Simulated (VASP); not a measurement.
# K3SO4F (I4/mcm) in VASP: electric field gradients with PBE

Aim: the electric field gradients of K3SO4F with PBE.

Everything below comes from runs of VASP 6.6.1. Logs are shortened: lines on timing, memory, paths and dates and some standing lists are left out, and cuts for length are marked.

**1. The structure**

It takes space group I4/mcm (No. 140, tetragonal). Conventional cell: a = 7.390 Å, b = 7.390 Å, c = 11.064 Å, α = 90.00°, β = 90.00°, γ = 90.00°. K (site symmetry m2m) is surrounded by 2 F at 2.68 Å and 6 O at 2.75 to 3.02 Å. K (site symmetry 422) is surrounded by 2 F at 2.77 Å and 8 O at 3.09 Å. Around S (site symmetry -42m) lie 4 O at 1.50 Å. O (site symmetry m) is surrounded by 1 S at 1.50 Å. F (site symmetry 4/m) is surrounded by 6 K at 2.68 to 2.77 Å.

The cell comes from a database or a generator and needn't be the stable form of this composition.

**2. Electric field gradients, PBE**

The input, INCAR:

```
  ALGO = Fast
  EDIFF = 1E-8
  ENCUT = 520
  GGA = PE
  ISIF = 2
  ISMEAR = -1
  LASPH = T
  LCHARG = F
  LEFG = T
  LREAL = Auto
  LWAVE = F
  NBANDS = 79
  NELM = 100
  PREC = Accurate
  SIGMA = 0.02
```

The input, KPOINTS:

```
k-points
0
Gamma
  5 5 5
```

The input, POSCAR:

```
K3SO4F
1.0
   -3.6950100000      3.6950100000      5.5321500000
    3.6950100000     -3.6950100000      5.5321500000
    3.6950100000      3.6950100000     -5.5321500000
K S O F
6 2 8 2
Direct
    0.1929620000      0.6929620000      0.8859240000
    0.7500000000      0.7500000000      0.0000000000
    0.3070380000      0.1929620000      0.5000000000
    0.8070380000      0.3070380000      0.1140760000
    0.6929620000      0.8070380000      0.5000000000
    0.2500000000      0.2500000000      0.0000000000
    0.7500000000      0.2500000000      0.5000000000
    0.2500000000      0.7500000000      0.5000000000
    0.0549000000      0.7874010000      0.5000000000
    0.4451000000      0.9451000000      0.7325010000
    0.7874010000      0.2874010000      0.7325010000
    0.2125990000      0.7125990000      0.2674990000
    0.2874010000      0.5549000000      0.5000000000
    0.5549000000      0.0549000000      0.2674990000
    0.7125990000      0.4451000000      0.5000000000
    0.9451000000      0.2125990000      0.5000000000
    0.5000000000      0.5000000000      0.0000000000
    0.0000000000      0.0000000000      0.0000000000
```

Potentials or basis: VASP PAW PBE potentials, release 64 (K_sv, S, O, F).

Launch:

```bash
$ cat potpaw_PBE.64/K_sv/POTCAR potpaw_PBE.64/S/POTCAR potpaw_PBE.64/O/POTCAR potpaw_PBE.64/F/POTCAR > POTCAR
$ mpirun -np 1 vasp_std > vasp.out
```

OUTCAR:

```text
EDIFF = 1E-8
   ENCUT = 520
   GGA = PE
   ISIF = 2
   ISMEAR = -1
   LASPH = T
   LREAL = Auto
   NELM = 100
   PREC = Accurate

 ion  position               nearest neighbor table
   1  0.193  0.693  0.886-  17 2.68  18 2.68  12 2.75  14 2.75   3 3.79   5 3.79   3 3.79   5 3.79

   2  0.750  0.750  0.000-  17 2.77  18 2.77
   3  0.307  0.193  0.500-  17 2.68  18 2.68  13 2.75  16 2.75   4 3.79   1 3.79   1 3.79   4 3.79

   4  0.807  0.307  0.114-  17 2.68  18 2.68  10 2.75  11 2.75   3 3.79   5 3.79   5 3.79   3 3.79

   5  0.693  0.807  0.500-  18 2.68  17 2.68   9 2.75  15 2.75   4 3.79   1 3.79   4 3.79   1 3.79

   6  0.250  0.250  0.000-  17 2.77  18 2.77
   7  0.750  0.250  0.500-  11 1.50  14 1.50  15 1.50  16 1.50
   8  0.250  0.750  0.500-   9 1.50  10 1.50  12 1.50  13 1.50
   9  0.055  0.787  0.500-   8 1.50   5 2.75
  10  0.445  0.945  0.733-   8 1.50   4 2.75
  11  0.787  0.287  0.733-   7 1.50   4 2.75
  12  0.213  0.713  0.267-   8 1.50   1 2.75
  13  0.287  0.555  0.500-   8 1.50   3 2.75
  14  0.555  0.055  0.267-   7 1.50   1 2.75
  15  0.713  0.445  0.500-   7 1.50   5 2.75
  16  0.945  0.213  0.500-   7 1.50   3 2.75
  17  0.500  0.500  0.000-   1 2.68   4 2.68   5 2.68   3 2.68   6 2.77   2 2.77
  18  0.000  0.000  0.000-   1 2.68   3 2.68   4 2.68   5 2.68   6 2.77   2 2.77

  LATTYP: Found a body centered tetragonal cell.
 ALAT       =     7.3900200000
 C/A-ratio  =     1.4971948655

  Lattice vectors:

 A1 = (  -3.6950100000,   3.6950100000,   5.5321500000)
 A2 = (   3.6950100000,  -3.6950100000,   5.5321500000)
 A3 = (   3.6950100000,   3.6950100000,  -5.5321500000)

Analysis of symmetry for initial positions (statically):
=====================================================================
 Subroutine PRICEL returns:
 Original cell was already a primitive cell.

 Routine SETGRP: Setting up the symmetry group for a
 body centered tetragonal supercell.

 Subroutine GETGRP returns: Found 16 space group operations
 (whereof  8 operations were pure point group operations)
 out of a pool of 16 trial point group operations.

[... 1618 lines left out ...]
     76       8.3429      0.00000
 [bands above 76 left out]

------------------------ aborting loop because EDIFF is reached ----------------------------------------

  FORCE on cell =-STRESS in cart. coord.  units (eV):
  Direction    XX          YY          ZZ          XY          YZ          ZX
  --------------------------------------------------------------------------------------
  -------------------------------------------------------------------------------------
  Total        0.2358257      0.2358257      0.1358086      0.0000000      0.0000000      0.0000000
  in kB        1.2505944      1.2505944      0.7201992      0.0000000      0.0000000      0.0000000
  external PRESSURE =       1.0737960 kB  Pullay stress =       0.0000000 kB

 VOLUME and BASIS-vectors are now :
 -----------------------------------------------------------------------------
  energy-cutoff  :      520.00
  volume of cell :      302.12
      direct lattice vectors                 reciprocal lattice vectors
    -3.695010000  3.695010000  5.532150000     0.000000000  0.135317631  0.090380774
     3.695010000 -3.695010000  5.532150000     0.135317631  0.000000000  0.090380774
     3.695010000  3.695010000 -5.532150000     0.135317631  0.135317631  0.000000000

 POSITION                                       TOTAL-FORCE (eV/Angst)
 -----------------------------------------------------------------------------------
      5.12100      1.42599      0.00000        -0.020526     -0.020526     -0.000000
      0.00000      0.00000      8.29822        -0.000000      0.000000      0.000000
      1.42599      2.26902      0.00000        -0.020526      0.020526      0.000000
     -1.42599      2.26902      5.53215         0.020526      0.020526      0.000000
      2.26902      1.42599      5.53215         0.020526     -0.020526      0.000000
      0.00000      0.00000      2.76607        -0.000000      0.000000      0.000000
[... 10 lines left out ...]
      0.00000      0.00000      5.53215        -0.000000     -0.000000      0.000000
      0.00000      0.00000      0.00000        -0.000000      0.000000      0.000000
 -----------------------------------------------------------------------------------
    total drift:                               -0.000000     -0.000000      0.000000

  FREE ENERGIE OF THE ION-ELECTRON SYSTEM (eV)
  ---------------------------------------------------
  free  energy   TOTEN  =       -95.0476834347 eV

  energy  without entropy=      -95.0476834347  energy(sigma->0) =      -95.04768343

 Electric field gradients (V/A^2)
---------------------------------------------------------------------
 ion       V_xx      V_yy      V_zz      V_xy      V_xz      V_yz
---------------------------------------------------------------------
   1      -6.598    -6.598    13.196    12.059     0.000     0.000
   2       6.673     6.673   -13.346     0.001     0.000     0.000
   3      -6.598    -6.598    13.196   -12.058     0.000     0.000
   4      -6.598    -6.598    13.196    12.059     0.000     0.000
   5      -6.598    -6.598    13.196   -12.058     0.000     0.000
   6       6.673     6.673   -13.346     0.001     0.000     0.000
[... 10 lines left out ...]
  17      -1.835    -1.835     3.671     0.007     0.005     0.005
  18      -1.835    -1.835     3.671     0.007     0.005     0.005
---------------------------------------------------------------------

 Electric field gradients after diagonalization (V/A^2)
 (convention: |V_zz| > |V_xx| > |V_yy|)
----------------------------------------------------------------------
 ion       V_xx      V_yy      V_zz     asymmetry (V_yy - V_xx)/ V_zz
----------------------------------------------------------------------
   1      13.196     5.461   -18.657       0.415
   2       6.674     6.673   -13.346       0.000
   3      13.196     5.460   -18.657       0.415
   4      13.196     5.461   -18.657       0.415
   5      13.196     5.460   -18.657       0.415
   6       6.674     6.673   -13.346       0.000
[... 10 lines left out ...]
  17      -1.842    -1.828     3.671       0.004
  18      -1.842    -1.828     3.671       0.004
----------------------------------------------------------------------

           NMR quadrupolar parameters

 Cq : quadrupolar parameter    Cq=e*Q*V_zz/h
 eta: asymmetry parameters     (V_yy - V_xx)/ V_zz
 Q  : nuclear electric quadrupole moment in mb (millibarn)
----------------------------------------------------------------------
 ion       Cq(MHz)       eta       Q (mb)
----------------------------------------------------------------------
   1      -0.045       0.415       1.000
   2      -0.032       0.000       1.000
   3      -0.045       0.415       1.000
   4      -0.045       0.415       1.000
   5      -0.045       0.415       1.000
   6      -0.032       0.000       1.000
[... 10 lines left out ...]
  17       0.009       0.004       1.000
  18       0.009       0.004       1.000
----------------------------------------------------------------------
```

OSZICAR:

```text
N       E                     dE             d eps       ncg     rms          rms(c)
DAV:   1     0.112176193485E+04    0.11218E+04   -0.65509E+04  2844   0.154E+03
DAV:   2    -0.202849257867E+02   -0.11420E+04   -0.11076E+04  3506   0.428E+02
DAV:   3    -0.106504935947E+03   -0.86220E+02   -0.85868E+02  3664   0.112E+02
[... 25 lines left out ...]
RMM:  29    -0.950476831587E+02   -0.67581E-07   -0.30048E-07  3951   0.133E-03    0.277E-03
RMM:  30    -0.950476832325E+02   -0.73802E-07   -0.15836E-07  3405   0.104E-03    0.267E-03
RMM:  31    -0.950476833685E+02   -0.13601E-06   -0.16392E-07  3278   0.933E-04    0.281E-03
RMM:  32    -0.950476834143E+02   -0.45740E-07   -0.28551E-08  2743   0.659E-04    0.277E-03
RMM:  33    -0.950476834250E+02   -0.10685E-07   -0.86094E-08  2604   0.558E-04    0.279E-03
RMM:  34    -0.950476834347E+02   -0.97116E-08    0.17690E-08  2384   0.449E-04
   1 F= -.95047683E+02 E0= -.95047683E+02  d E =-.693749E-12
```

Wall time 25 min (1 thread of Intel Xeon 6975P-C (Granite Rapids), shared host); peak memory 0.66 GiB.

What came out:

| Quantity | Value |
| --- | --- |
| Free energy | -95.0477 eV |
| Pressure | 0.1 GPa |
| Largest force | 0.033 eV/Å |
| Band gap on the k mesh | 5.24 eV, indirect (least direct gap 5.33 eV) |

Forces on the atoms (eV/Å):
```
K   -0.021 -0.021  0.000
K    0.000  0.000  0.000
K   -0.021  0.021  0.000
K    0.021  0.021  0.000
K    0.021 -0.021  0.000
K    0.000  0.000  0.000
S    0.000  0.000  0.000
S    0.000  0.000  0.000
O    0.019 -0.019 -0.018
O    0.019  0.019  0.018
O    0.019  0.019 -0.018
O   -0.019 -0.019  0.018
O   -0.019  0.019 -0.018
O   -0.019 -0.019 -0.018
O    0.019 -0.019  0.018
O   -0.019  0.019  0.018
F    0.000  0.000  0.000
F    0.000  0.000  0.000
```

Levels at points of the mesh, in eV from the valence-band top:
```
           k point  band 60  band 61  band 62  band 63  band 64  band 65  band 66  band 67  band 68  band 69
(0.00, 0.00, 0.00)    -0.27    -0.27    -0.25    -0.09    -0.09     5.24     7.97     7.97     7.97     7.97
```

Electric field gradients, principal values (V/Å²):
| atom | Vxx | Vyy | Vzz |
| --- | --- | --- | --- |
| 1 K | 5.461 | 13.196 | -18.657 |
| 2 K | 6.673 | 6.674 | -13.346 |
| 3 K | 5.460 | 13.196 | -18.657 |
| 4 K | 5.461 | 13.196 | -18.657 |
| 5 K | 5.460 | 13.196 | -18.657 |
| 6 K | 6.673 | 6.674 | -13.346 |
| 7 S | 1.191 | 1.193 | -2.384 |
| 8 S | 1.191 | 1.193 | -2.384 |
| 9 O | -62.356 | -70.108 | 132.465 |
| 10 O | -62.357 | -70.108 | 132.465 |
| 11 O | -62.357 | -70.108 | 132.465 |
| 12 O | -62.357 | -70.108 | 132.465 |
| 13 O | -62.356 | -70.108 | 132.465 |
| 14 O | -62.357 | -70.108 | 132.465 |
| 15 O | -62.356 | -70.108 | 132.465 |
| 16 O | -62.356 | -70.108 | 132.465 |
| 17 F | -1.828 | -1.842 | 3.671 |
| 18 F | -1.828 | -1.842 | 3.671 |

Caveat: an odd mesh through Γ misses points on the zone boundary, where band edges often lie.
